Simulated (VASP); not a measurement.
# Nb3In (Pm-3n) in VASP: single point with r2SCAN

Aim: the single point of Nb3In with r2SCAN.

Program: VASP 6.6.1. These are calculated values, not measurements. Logs are shortened: lines on timing, memory, paths and dates and some standing lists are left out, and cuts for length are marked.

## (1) The cell of the first run

It takes space group Pm-3n (No. 223, cubic). The conventional cell has a = 5.316 Å, b = 5.316 Å, c = 5.316 Å, α = 90.00°, β = 90.00°, γ = 90.00°. Nb (site symmetry -4m2) has 10 Nb at 2.66 to 3.26 Å and 4 In at 2.97 Å within 3.5 Å. In (site symmetry m-3) has 12 Nb at 2.97 Å within 3.9 Å.

## (2) Single point, r2SCAN

POSCAR

```
Nb3In
1.0
    5.3163870000      0.0000000000      0.0000000000
    0.0000000000      5.3163870000      0.0000000000
    0.0000000000      0.0000000000      5.3163870000
Nb In
6 2
Direct
    0.2500000000      0.0000000000      0.5000000000
    0.5000000000      0.7500000000      0.0000000000
    0.7500000000      0.0000000000      0.5000000000
    0.5000000000      0.2500000000      0.0000000000
    0.0000000000      0.5000000000      0.7500000000
    0.0000000000      0.5000000000      0.2500000000
    0.0000000000      0.0000000000      0.0000000000
    0.5000000000      0.5000000000      0.5000000000
```

INCAR.step1

```
PREC = Accurate
ENCUT = 520
ISMEAR = -1
SIGMA = 0.0295
LREAL = False
LASPH = True
NELM = 60
NBANDS = 62
ISYM = 0
GGA = PE
ALGO = Normal
EDIFF = 1E-4
LWAVE = True
LCHARG = False
```

INCAR.step2

```
PREC = Accurate
ENCUT = 520
EDIFF = 1E-6
ISMEAR = -1
SIGMA = 0.0295
LREAL = False
LASPH = True
NELM = 60
ALGO = Normal
ISIF = 2
LWAVE = False
LCHARG = True
METAGGA = R2SCAN
LMIXTAU = True
LELF = True
LVHAR = True
NBANDS = 62
ISYM = 0
ISTART = 1
```

KPOINTS

```
regular mesh
0
Gamma
  4 4 4
```

Potentials or basis: VASP PAW PBE potentials, release 64 (Nb_sv, In_d).

Launch:

```
> cat potpaw_PBE.64/Nb_sv/POTCAR potpaw_PBE.64/In_d/POTCAR > POTCAR
> cp INCAR.step1 INCAR
> mpirun -np 1 vasp_std > vasp.out
> cp INCAR.step2 INCAR
> mpirun -np 1 vasp_std > vasp.out
```

OUTCAR:

```text
PREC = Accurate
   ENCUT = 520
   EDIFF = 1E-6
   ISMEAR = -1
   LREAL = False
   LASPH = True
   NELM = 60
   ISIF = 2
   METAGGA = R2SCAN
   ISYM = 0
   ISTART = 1

 ion  position               nearest neighbor table
   1  0.250  0.000  0.500-   3 2.66   3 2.66   8 2.97   7 2.97   8 2.97   7 2.97
   2  0.500  0.750  0.000-   4 2.66   4 2.66   8 2.97   8 2.97   7 2.97   7 2.97
   3  0.750  0.000  0.500-   1 2.66   1 2.66   8 2.97   7 2.97   8 2.97   7 2.97
   4  0.500  0.250  0.000-   2 2.66   2 2.66   8 2.97   8 2.97   7 2.97   7 2.97
   5  0.000  0.500  0.750-   6 2.66   6 2.66   8 2.97   7 2.97   7 2.97   8 2.97
   6  0.000  0.500  0.250-   5 2.66   5 2.66   8 2.97   7 2.97   7 2.97   8 2.97
   7  0.000  0.000  0.000-   1 2.97   2 2.97   3 2.97   4 2.97   5 2.97   6 2.97   1 2.97   3 2.97
                             5 2.97   6 2.97   2 2.97   4 2.97
   8  0.500  0.500  0.500-   1 2.97   2 2.97   3 2.97   4 2.97   5 2.97   6 2.97   2 2.97   4 2.97
                             1 2.97   3 2.97   5 2.97   6 2.97

IMPORTANT INFORMATION: All symmetrisations will be switched off!
NOSYMM: (Re-)initialisation of all symmetry stuff for point group C_1.

----------------------------------------------------------------------------------------

                                     Primitive cell

  volume of cell :     150.2622

  direct lattice vectors                    reciprocal lattice vectors
     5.316387000  0.000000000  0.000000000     0.188097669  0.000000000  0.000000000
     0.000000000  5.316387000  0.000000000     0.000000000  0.188097669  0.000000000
     0.000000000  0.000000000  5.316387000     0.000000000  0.000000000  0.188097669

  length of vectors
     5.316387000  5.316387000  5.316387000     0.188097669  0.188097669  0.188097669

  position of ions in fractional coordinates (direct lattice)
     0.250000000  0.000000000  0.500000000
     0.500000000  0.750000000  0.000000000
     0.750000000  0.000000000  0.500000000
     0.500000000  0.250000000  0.000000000
     0.000000000  0.500000000  0.750000000
     0.000000000  0.500000000  0.250000000
     0.000000000  0.000000000  0.000000000
     0.500000000  0.500000000  0.500000000

  ion indices of the primitive-cell ions
   primitive index   ion index
                 1           1
                 2           2
                 3           3
                 4           4
                 5           5
                 6           6
                 7           7
                 8           8

----------------------------------------------------------------------------------------

 KPOINTS: regular mesh
[... 74 lines left out ...]
   ISIF   =      2    stress and relaxation
   ISYM   =      0    0-nonsym 1-usesym 2-fastsym
   POTIM  = 0.5000    time-step for ionic-motion
   TEBEG  =    0.0;   TEEND  =   0.0 temperature during run
   PSTRESS=    0.0 pullay stress
   NELECT =     104.0000    total number of electrons
   NUPDOWN=      -1.0000    fix difference up-down
   EMIN   =  10.00;   EMAX   =-10.00  energy-range for DOS
   EFERMI =   0.00;   METHOD = LEGACY
   ISMEAR =    -1;   SIGMA  =   0.03  broadening in eV -4-tet -1-fermi 0-gaus
   EFERMI_NEDOS =   21; number of points for ismear=-14 and -15
   IALGO  =     38    algorithm
   IMIX   =      4    mixing-type and parameters
     AMIX     =   0.40;   BMIX     =  1.00
     AMIX_MAG =   1.60;   BMIX_MAG =  1.00
  volume/ion in A,a.u.               =      18.78       126.75
  Fermi-wavevector in a.u.,A,eV,Ry     =   1.448114  2.736538 28.531874  2.097034
  Thomas-Fermi vector in A             =   2.565992
   LORBIT       =      0    0 simple, 1 ext, 2 COOP (PROOUT), +10 PAW based schemes
   METAGGA = R2SCAN    functional components
   LHFCALC =     F    Hartree Fock is set to
   AEXX    =    0.0000 exact exchange contribution
   IVDW    =     0    specifies the selected vdW correction
   LEPSILON=     F    determine dielectric tensor
   LRPA    =     F    only Hartree local field effects (RPA)
 non-spin polarized calculation
  energy-cutoff  :      520.00
  volume of cell :      150.26
 maximum number of plane-waves:      4076
   NGX = 19   NGY = 19   NGZ = 19

 number of electron     104.0000032 magnetization

 Free energy of the ion-electron system (eV)
  ---------------------------------------------------
  ext. energy  EPLUGINS =         0.00000000
  ---------------------------------------------------
  free energy    TOTEN  =      -194.60022958 eV

  energy without entropy =     -194.57084904  energy(sigma->0) =     -194.58553931

 E-fermi :  10.7819     XC(G=0): -13.2908

 val. band max:       10.7697513889   @ k =   0.0000   0.0000   0.0000
 cond. band min:      10.8029688985   @ k =   0.5000   0.0000   0.2500
 fundamental gap:      0.0332175096
 Fermi energy:        10.7819346892

 k-point     1 :       0.0000    0.0000    0.0000
  band No.  band energies     occupation
      1     -45.7340      2.00000
      2     -45.6601      2.00000
      3     -45.6600      2.00000
      4     -45.4338      2.00000
      5     -45.4337      2.00000
      6     -45.4336      2.00000
[... 1549 lines left out ...]
     61      13.8801      0.00000
     62      13.8902      0.00000

 [... further k-points ...]

------------------------ aborting loop because EDIFF is reached ----------------------------------------

  FORCE on cell =-STRESS in cart. coord.  units (eV):
  Direction    XX          YY          ZZ          XY          YZ          ZX
  --------------------------------------------------------------------------------------
  -------------------------------------------------------------------------------------
  Total       -0.9570150     -0.9569061     -0.9568479     -0.0000218     -0.0000132     -0.0000066
  in kB      -10.2042141    -10.2030530    -10.2024321     -0.0002327     -0.0001406     -0.0000701
  external PRESSURE =     -10.2032331 kB  Pullay stress =       0.0000000 kB

 VOLUME and BASIS-vectors are now :
 -----------------------------------------------------------------------------
  energy-cutoff  :      520.00
  volume of cell :      150.26
      direct lattice vectors                 reciprocal lattice vectors
     5.316387000  0.000000000  0.000000000     0.188097669  0.000000000  0.000000000
     0.000000000  5.316387000  0.000000000     0.000000000  0.188097669  0.000000000
     0.000000000  0.000000000  5.316387000     0.000000000  0.000000000  0.188097669

 POSITION                                       TOTAL-FORCE (eV/Angst)
 -----------------------------------------------------------------------------------
      1.32910      0.00000      2.65819        -0.000107     -0.000055     -0.000072
      2.65819      3.98729      0.00000         0.000035      0.000118      0.000086
      3.98729      0.00000      2.65819         0.000113     -0.000047     -0.000065
      2.65819      1.32910      0.00000         0.000029     -0.000124      0.000063
      0.00000      2.65819      3.98729        -0.000033      0.000059     -0.000245
      0.00000      2.65819      1.32910        -0.000035      0.000056      0.000239
      0.00000      0.00000      0.00000        -0.000003     -0.000018      0.000030
      2.65819      2.65819      2.65819         0.000001      0.000010     -0.000037
 -----------------------------------------------------------------------------------
    total drift:                                0.000013      0.000035      0.000025

  FREE ENERGIE OF THE ION-ELECTRON SYSTEM (eV)
  ---------------------------------------------------
  free  energy   TOTEN  =      -194.6002295843 eV

  energy  without entropy=     -194.5708490385  energy(sigma->0) =     -194.58553931
```

OUTCAR.step1:

```text
PREC = Accurate
   ENCUT = 520
   ISMEAR = -1
   LREAL = False
   LASPH = True
   NELM = 60
[... 1767 lines left out ...]
      0.00000      2.65819      1.32910        -0.001850     -0.000482      0.001170
      0.00000      0.00000      0.00000        -0.000655      0.000412     -0.000985
      2.65819      2.65819      2.65819         0.000404     -0.000430      0.000833
 -----------------------------------------------------------------------------------
    total drift:                                0.000426      0.000009      0.000292

  FREE ENERGIE OF THE ION-ELECTRON SYSTEM (eV)
  ---------------------------------------------------
  free  energy   TOTEN  =       -66.2478855185 eV

  energy  without entropy=      -66.2190953120  energy(sigma->0) =      -66.23349042
```

It took 7.7 min on 1 thread of Intel Xeon 6975P-C (Granite Rapids), shared host; peak memory 0.42 GiB.

Results:

```
Free energy            : -194.6002 eV
Pressure               : -1.0 GPa
Band gap on the k mesh : zero (bands 52 and 53 overlap by 0.58 eV)
```

Caveat: the PAW data sets were made with another functional, which shifts forces and pressure a little; spin-orbit coupling is left out, which moves the levels of the heavy elements.

The gap in the log of VASP goes by the Fermi energy; the results here count the filled bands.